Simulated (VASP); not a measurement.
# Si16C16N (a cell with a defect) in VASP: a series of runs

The runs below take Si16C16N (a cell with a defect) through single point, with r2SCAN, PBE.

Everything below comes from runs of VASP 6.6.1. Logs are shortened: lines on timing, memory, paths and dates and some standing lists are left out, and cuts for length are marked.

## Step 1: The cell of the first run

The cell holds a defect, 33 atoms: a = 7.586 Å, b = 7.586 Å, c = 7.586 Å, α = 109.47°, β = 109.47°, γ = 109.47°.

## Step 2: Single point, r2SCAN

Input file POSCAR:

```
Si16C16N
1.0
   -4.3797049987      4.3797049987     -4.3797049987
    4.3797049987      4.3797049987      4.3797049987
    4.3797049987     -4.3797049987     -4.3797049987
Si C N
16 16 1
Direct
    0.0095109788     -0.0082567607      0.7563557174
    0.0018079643      0.2472088342      0.5060279705
    0.0022634868      0.4992684329      0.2541766910
    0.0060064660      0.7479499349      0.0062713998
    0.2558768365      0.0043460998      0.5086523131
    0.2557160358      0.2541485620      0.2559777340
    0.2539225183      0.4992717942      0.0025261127
    0.2527000966      0.7524249744      0.7564420765
    0.5083831072      0.0043418744      0.2561367141
    0.5057652391      0.2472075608      0.0020707659
    0.4929473079      0.5095544841      0.7497360483
    0.5019908014      0.7511313346      0.5022529514
    0.7560930605     -0.0082602931      0.0097766548
    0.7666745887      0.2121436273      0.7669380403
    0.7494747979      0.5095481237      0.4932071803
    0.7561853904      0.7524253084      0.2529664662
    0.0124150227      0.0063896969      0.0126794410
    0.0153391416      0.2348844865      0.7548058325
    0.0016142037      0.5000476282      0.5077106349
    0.0081577048      0.7555091993      0.2619745053
    0.2569859567     -0.0013809812      0.7549712566
    0.2514902469      0.2516952615      0.5040658383
    0.2542563943      0.5029756392      0.2545160300
    0.2617044676      0.7555026247      0.0084113415
    0.5069297500      0.0039322148      0.5071919623
    0.5038030242      0.2516939019      0.2517514248
    0.5074561533      0.5000499435      0.0018766306
    0.4970779576      0.7563465390      0.7518991255
    0.7547048073     -0.0013843898      0.2572515403
    0.7545418841      0.2348744864      0.0156032884
    0.7385025555      0.5552831207      0.7387644183
    0.7516374703      0.7563430180      0.4973406501
   -0.1564189024      0.4662219558     -0.1561124417
```

Input file INCAR.step1:

```
SYSTEM = Si16C16N
PREC     = Accurate       ! precision mode
ENCUT    = 580            ! plane-wave cutoff, eV
ISMEAR   = -1             ! smearing method
SIGMA    = 0.01           ! smearing width, eV
LREAL    = Auto         
LASPH    = .TRUE.         ! aspherical terms in the spheres
NELM     = 120            ! most SCF steps
NBANDS   = 88             ! bands
NELECT   = 134.0        
GGA      = PE             ! functional
ALGO     = Normal         ! electronic algorithm
EDIFF    = 1E-5           ! SCF threshold, eV
LWAVE    = .TRUE.         ! write WAVECAR
LCHARG   = .FALSE.        ! write CHGCAR
GGA_COMPAT= .FALSE.
```

Input file INCAR.step2:

```
SYSTEM = Si16C16N
PREC     = Accurate       ! precision mode
ENCUT    = 580            ! plane-wave cutoff, eV
EDIFF    = 1E-6           ! SCF threshold, eV
ISMEAR   = -1             ! smearing method
SIGMA    = 0.01           ! smearing width, eV
LREAL    = Auto         
LASPH    = .TRUE.         ! aspherical terms in the spheres
NELM     = 120            ! most SCF steps
ALGO     = Normal         ! electronic algorithm
ISIF     = 2              ! what is computed and relaxed
LWAVE    = .FALSE.        ! write WAVECAR
LCHARG   = .TRUE.         ! write CHGCAR
METAGGA  = R2SCAN         ! meta-GGA
LMIXTAU  = .TRUE.       
LELF     = .TRUE.         ! ELF
LVHAR    = .TRUE.       
NBANDS   = 88             ! bands
NELECT   = 134.0        
ISTART   = 1            
GGA_COMPAT= .FALSE.
```

Input file KPOINTS:

```
Automatic mesh
0
Gamma
  1 1 1
  0.25 0.25 0.25
```

Potentials or basis: VASP PAW PBE potentials, release 64 (Si, C, N).

On the command line:

```bash
$ cat potpaw_PBE.64/Si/POTCAR potpaw_PBE.64/C/POTCAR potpaw_PBE.64/N/POTCAR > POTCAR
$ cp INCAR.step1 INCAR
$ mpirun -np 1 vasp_std > vasp.out
$ cp INCAR.step2 INCAR
$ mpirun -np 1 vasp_std > vasp.out
```

OUTCAR:

```text
SYSTEM = Si16C16N
   PREC = Accurate
   ENCUT = 580
   EDIFF = 1E-6
   ISMEAR = -1
   LREAL = Auto
   LASPH = .TRUE.
   NELM = 120
   ISIF = 2
   METAGGA = R2SCAN
   NELECT = 134.0
   ISTART = 1

 ion  position               nearest neighbor table
   1  0.010  0.992  0.756-  18 1.83  21 1.86  17 1.90  32 1.91  14 2.87   8 2.99  15 2.99   4 3.06
                             5 3.06  10 3.07   6 3.10  16 3.12   2 3.13  13 3.14   7 3.14  12 3.15
   2  0.002  0.247  0.506-  29 1.88  22 1.89  18 1.89  19 1.91  11 3.04   9 3.06  16 3.07  13 3.07
                             7 3.08   5 3.08  14 3.09   3 3.12   6 3.12   8 3.13   1 3.13
   3  0.002  0.499  0.254-  23 1.90  30 1.91  20 1.91  19 1.92  14 3.04  15 3.05  10 3.08   4 3.08
                             6 3.09  16 3.09  12 3.10   8 3.11   7 3.12   2 3.12   5 3.13  13 3.14
   4  0.006  0.748  0.006-  33 1.76  20 1.92  24 1.92  31 1.92  17 1.93  13 3.06   1 3.06  16 3.08
                             8 3.08   3 3.08   7 3.08   9 3.11   5 3.11   6 3.14
   5  0.256  0.004  0.509-  20 1.88  21 1.88  22 1.90  25 1.91  10 3.06   1 3.06   2 3.08  12 3.09
                             8 3.10  16 3.10   4 3.11   6 3.11   9 3.13   3 3.13  11 3.13
   6  0.256  0.254  0.256-  17 1.86  23 1.89  26 1.90  22 1.90  11 3.06  15 3.06  12 3.08   3 3.09
                             7 3.09   1 3.10  13 3.10   9 3.11   5 3.11  10 3.12   2 3.12   4 3.14
   7  0.254  0.499  0.003-  23 1.90  18 1.91  24 1.91  27 1.92  14 3.04  11 3.05   2 3.08   4 3.08
                             6 3.09   8 3.09  12 3.10  16 3.11   3 3.12  10 3.12   9 3.13   1 3.14
   8  0.253  0.752  0.756-  28 1.86  21 1.86  24 1.88  19 1.90   1 2.99  11 2.99  10 3.06   4 3.08
                             7 3.09   5 3.10   9 3.10   3 3.11  12 3.12  15 3.12  13 3.12   2 3.13
   9  0.508  0.004  0.256-  24 1.88  29 1.88  26 1.90  25 1.91   2 3.06  13 3.06  10 3.08  12 3.09
                            16 3.10   8 3.10   4 3.11   6 3.11   5 3.13   7 3.13  15 3.13
  10  0.506  0.247  0.002-  21 1.88  26 1.89  30 1.89  27 1.91  15 3.04   5 3.06   8 3.06   1 3.07
                             3 3.08   9 3.08  14 3.09   7 3.12   6 3.12  16 3.13  13 3.13
  11  0.493  0.510  0.750-  31 1.81  28 1.86  22 1.89  27 1.91  13 2.99   8 2.99  12 3.03   2 3.04
                             7 3.05   6 3.06  16 3.12   5 3.13
  12  0.502  0.751  0.502-  23 1.88  25 1.89  28 1.89  32 1.89  14 2.87  11 3.03  15 3.03   6 3.08
                             9 3.09   5 3.09   7 3.10   3 3.10   8 3.12  16 3.12   1 3.15  13 3.15
  13  0.756  0.992  0.010-  30 1.83  29 1.86  17 1.90  28 1.91  14 2.87  16 2.99  11 2.99   4 3.06
                             9 3.06   2 3.07   6 3.10   8 3.12  10 3.13   1 3.14   3 3.14  12 3.15
  14  0.767  0.212  0.767-  33 1.63  18 1.87  30 1.87  25 1.88  12 2.87   1 2.87  13 2.87   3 3.04
                             7 3.04  10 3.09   2 3.09
  15  0.749  0.510  0.493-  31 1.81  32 1.86  26 1.89  19 1.91   1 2.99  16 2.99  12 3.03  10 3.04
                             3 3.05   6 3.06   8 3.12   9 3.13
  16  0.756  0.752  0.253-  32 1.86  29 1.86  20 1.88  27 1.90  13 2.99  15 2.99   2 3.07   4 3.08
                             3 3.09   9 3.10   5 3.10   7 3.11  12 3.12   1 3.12  11 3.12  10 3.13
  17  0.012  0.006  0.013-   6 1.86  13 1.90   1 1.90   4 1.93
  18  0.015  0.235  0.755-   1 1.83  14 1.87   2 1.89   7 1.91
  19  0.002  0.500  0.508-   8 1.90  15 1.91   2 1.91   3 1.92
  20  0.008  0.756  0.262-   5 1.88  16 1.88   3 1.91   4 1.92
  21  0.257  0.999  0.755-   8 1.86   1 1.86   5 1.88  10 1.88
  22  0.251  0.252  0.504-  11 1.89   2 1.89   6 1.90   5 1.90
[... 8 lines left out ...]
  31  0.739  0.555  0.739-  33 1.42  11 1.81  15 1.81   4 1.92
  32  0.752  0.756  0.497-  16 1.86  15 1.86  12 1.89   1 1.91
  33  0.844  0.466  0.844-  31 1.42  14 1.63   4 1.76

  LATTYP: Found a body centered cubic cell.
 ALAT       =     8.7594099974

  Lattice vectors:

 A1 = (  -4.3797049987,   4.3797049987,  -4.3797049987)
 A2 = (   4.3797049987,   4.3797049987,   4.3797049987)
 A3 = (   4.3797049987,  -4.3797049987,  -4.3797049987)

Analysis of symmetry for initial positions (statically):
=====================================================================
 Subroutine PRICEL returns:
 Original cell was already a primitive cell.

 Routine SETGRP: Setting up the symmetry group for a
 body centered cubic supercell.

 Subroutine GETGRP returns: Found  1 space group operations
 (whereof  1 operations were pure point group operations)
 out of a pool of 48 trial point group operations.

The static configuration has the point symmetry C_1 .

Analysis of symmetry for dynamics (positions and initial velocities):
=====================================================================
 Subroutine PRICEL returns:
 Original cell was already a primitive cell.

 Routine SETGRP: Setting up the symmetry group for a
 body centered cubic supercell.

[... 101 lines left out ...]
 generate k-points for:    1    1    1

 Generating k-lattice:

  Cartesian coordinates                     Fractional coordinates (reciprocal lattice)
     0.000000000  0.114162940 -0.114162940     1.000000000  0.000000000  0.000000000
     0.114162940  0.114162940  0.000000000     0.000000000  1.000000000  0.000000000
     0.114162940  0.000000000 -0.114162940     0.000000000  0.000000000  1.000000000

  Length of vectors
     0.161450778  0.161450778  0.161450778

  Shift w.r.t. Gamma in fractional coordinates (k-lattice)
     0.250000000  0.250000000  0.250000000

 Subroutine IBZKPT returns following result:
 ===========================================

 Found      1 irreducible k-points:

 Following reciprocal coordinates:
            Coordinates               Weight
  0.250000  0.250000  0.250000      2.000000
   k-points           NKPTS =      1   k-points in BZ     NKDIM =      1   number of bands    NBANDS=     88
   number of dos      NEDOS =    301   number of ions     NIONS =     33
   total plane-waves  NPLWV = 216000
   dimension x,y,z NGX =    60 NGY =   60 NGZ =   60
   dimension x,y,z NGXF=   120 NGYF=  120 NGZF=  120
   ions per type =              16  16   1
   NGX,Y,Z   is equivalent  to a cutoff of  13.15, 13.15, 13.15 a.u.
   NGXF,Y,Z  is equivalent  to a cutoff of  26.30, 26.30, 26.30 a.u.
 SYSTEM =  Si16C16N
   PREC   = accura    normal or accurate (medium, high low for compatibility)
   ISTART =      1    job   : 0-new  1-cont  2-samecut
   ICHARG =      0    charge: 1-file 2-atom 10-const
   ISPIN  =      1    spin polarized calculation?
   LNONCOLLINEAR =      F non collinear calculations
   LSORBIT =      F    spin-orbit coupling
   LASPH  =      T    aspherical Exc in radial PAW
   ENCUT  =  580.0 eV  42.63 Ry    6.53 a.u.  14.90 14.90 14.90*2*pi/ulx,y,z
   NELM   =    120;   NELMIN=  2; NELMDL=  0     # of ELM steps
   EDIFF  = 0.1E-05   stopping-criterion for ELM
   LREAL  =      T    real-space projection
   EDIFFG = 0.1E-04   stopping-criterion for IOM
   NSW    =      0    number of steps for IOM
[... 5 lines left out ...]
   TEBEG  =    0.0;   TEEND  =   0.0 temperature during run
   PSTRESS=    0.0 pullay stress
   NELECT =     134.0000    total number of electrons
   NUPDOWN=      -1.0000    fix difference up-down
   EMIN   =  10.00;   EMAX   =-10.00  energy-range for DOS
   EFERMI =   0.00;   METHOD = LEGACY
   ISMEAR =    -1;   SIGMA  =   0.01  broadening in eV -4-tet -1-fermi 0-gaus
   EFERMI_NEDOS =   21; number of points for ismear=-14 and -15
   IALGO  =     38    algorithm
   IMIX   =      4    mixing-type and parameters
     AMIX     =   0.40;   BMIX     =  1.00
     AMIX_MAG =   1.60;   BMIX_MAG =  1.00
  volume/ion in A,a.u.               =      10.18        68.72
  Fermi-wavevector in a.u.,A,eV,Ry     =   1.204976  2.277074 19.755198  1.451966
  Thomas-Fermi vector in A             =   2.340685
   LORBIT       =      0    0 simple, 1 ext, 2 COOP (PROOUT), +10 PAW based schemes
   METAGGA = R2SCAN    functional components
   LHFCALC =     F    Hartree Fock is set to
   AEXX    =    0.0000 exact exchange contribution
   IVDW    =     0    specifies the selected vdW correction
   LEPSILON=     F    determine dielectric tensor
   LRPA    =     F    only Hartree local field effects (RPA)
 non-spin polarized calculation
  energy-cutoff  :      580.00
  volume of cell :      336.04
 maximum number of plane-waves:     10684
 NGX is ok and might be reduce to    60
   NGX = 29   NGY = 29   NGZ = 29

 number of electron     133.9999999 magnetization

 Free energy of the ion-electron system (eV)
  ---------------------------------------------------
  ext. energy  EPLUGINS =         0.00000000
  ---------------------------------------------------
  free energy    TOTEN  =      -303.27341404 eV

  energy without entropy =     -303.27341404  energy(sigma->0) =     -303.27341404

 E-fermi :   9.2819     XC(G=0): -12.0010

 val. band max:        8.9916650432   @ k =   0.2500   0.2500   0.2500
 cond. band min:      11.4512365731   @ k =   0.2500   0.2500   0.2500
 fundamental gap:      2.4595715299
 Fermi energy:         9.2818979854

 k-point     1 :       0.2500    0.2500    0.2500
  band No.  band energies     occupation
      1     -10.1284      2.00000
      2      -7.1516      2.00000
      3      -7.0361      2.00000
      4      -6.9886      2.00000
      5      -6.0836      2.00000
      6      -4.5702      2.00000
[... 71 lines left out ...]
     78      12.9127      0.00000
     79      13.6499      0.00000
 [bands above 79 left out]

------------------------ aborting loop because EDIFF is reached ----------------------------------------

  FORCE on cell =-STRESS in cart. coord.  units (eV):
  Direction    XX          YY          ZZ          XY          YZ          ZX
  --------------------------------------------------------------------------------------
  -------------------------------------------------------------------------------------
  Total       16.8399812     16.8369333     23.1182239      6.2079477      8.3794896      8.3720989
  in kB       80.2892898     80.2747581    110.2225563     29.5981158     39.9515452     39.9163081
  external PRESSURE =      90.2622014 kB  Pullay stress =       0.0000000 kB

 VOLUME and BASIS-vectors are now :
 -----------------------------------------------------------------------------
  energy-cutoff  :      580.00
  volume of cell :      336.04
      direct lattice vectors                 reciprocal lattice vectors
    -4.379704999  4.379704999 -4.379704999     0.000000000  0.114162940 -0.114162940
     4.379704999  4.379704999  4.379704999     0.114162940  0.114162940  0.000000000
     4.379704999 -4.379704999 -4.379704999     0.114162940  0.000000000 -0.114162940

 POSITION                                       TOTAL-FORCE (eV/Angst)
 -----------------------------------------------------------------------------------
      7.61450      1.07258      0.98927         0.045485      0.118393      0.050872
      3.29104     -1.12563     -1.14147        -0.020197     -0.027874     -0.014061
      3.28995      1.08334      1.06352        -0.022275     -0.003668     -0.020511
      3.27696      3.27464      3.22203        -0.291747     -0.292663      0.091726
      1.12612     -1.08805     -3.32938         0.005521     -0.008043     -0.000433
      1.11424      1.11195     -1.12797        -0.022372     -0.023093      0.006806
[... 25 lines left out ...]
      2.19881      4.42630     -2.15760        -0.062191     -0.008133     -0.017042
      2.04326      2.04057     -5.34870        -0.157404     -0.156786     -0.253733
 -----------------------------------------------------------------------------------
    total drift:                               -0.005857      0.003147     -0.027669

  FREE ENERGIE OF THE ION-ELECTRON SYSTEM (eV)
  ---------------------------------------------------
  free  energy   TOTEN  =      -303.2734140351 eV

  energy  without entropy=     -303.2734140351  energy(sigma->0) =     -303.27341404
```

It took 4.8 min on 1 thread of Intel Xeon 8481C, shared host; peak memory 0.55 GiB.

Results:

```
Free energy   : -303.2734 eV
Largest force : 0.566 eV/Å
```

Forces on the atoms (eV/Å):
```
Si   0.045  0.118  0.051
Si  -0.020 -0.028 -0.014
Si  -0.022 -0.004 -0.021
Si  -0.292 -0.293  0.092
Si   0.006 -0.008  0.000
Si  -0.022 -0.023  0.007
Si  -0.003 -0.023 -0.020
Si   0.005  0.049 -0.019
Si  -0.008  0.006  0.000
Si  -0.029 -0.020 -0.015
Si  -0.101  0.139 -0.061
Si  -0.013 -0.012  0.025
Si   0.118  0.047  0.050
Si   0.384  0.383  0.160
Si   0.137 -0.100 -0.062
Si   0.051  0.005 -0.019
C    0.011  0.011  0.001
C   -0.027 -0.080 -0.029
C    0.011  0.013  0.012
C    0.038  0.002  0.005
C    0.002 -0.037 -0.004
C    0.023  0.001  0.011
C    0.006  0.005 -0.011
C    0.003  0.038  0.006
C   -0.015 -0.014 -0.064
C    0.001  0.023  0.012
C    0.014  0.011  0.013
C   -0.007 -0.063 -0.016
C   -0.037  0.002 -0.004
C   -0.080 -0.027 -0.029
C    0.043  0.043  0.215
C   -0.062 -0.008 -0.017
N   -0.157 -0.157 -0.254
```

Levels at points of the mesh, in eV from the Fermi level:
```tsv
k point	band 65	band 66	band 67	band 68	band 69	band 70
(0.25, 0.25, 0.25)	-1.94	-0.64	-0.29	2.17	2.48	2.55
```

Caveat: the k points lie up to 1.01 Å⁻¹ apart, too coarse for converged energies, forces and pressures; the cell carries a net charge on a neutralising background, which shifts energy and pressure; the cell is charged against a uniform background, so pressure and absolute levels hang on convention; the PAW data sets were made with another functional, which shifts forces and pressure a little.

[end of part 1 of 2]
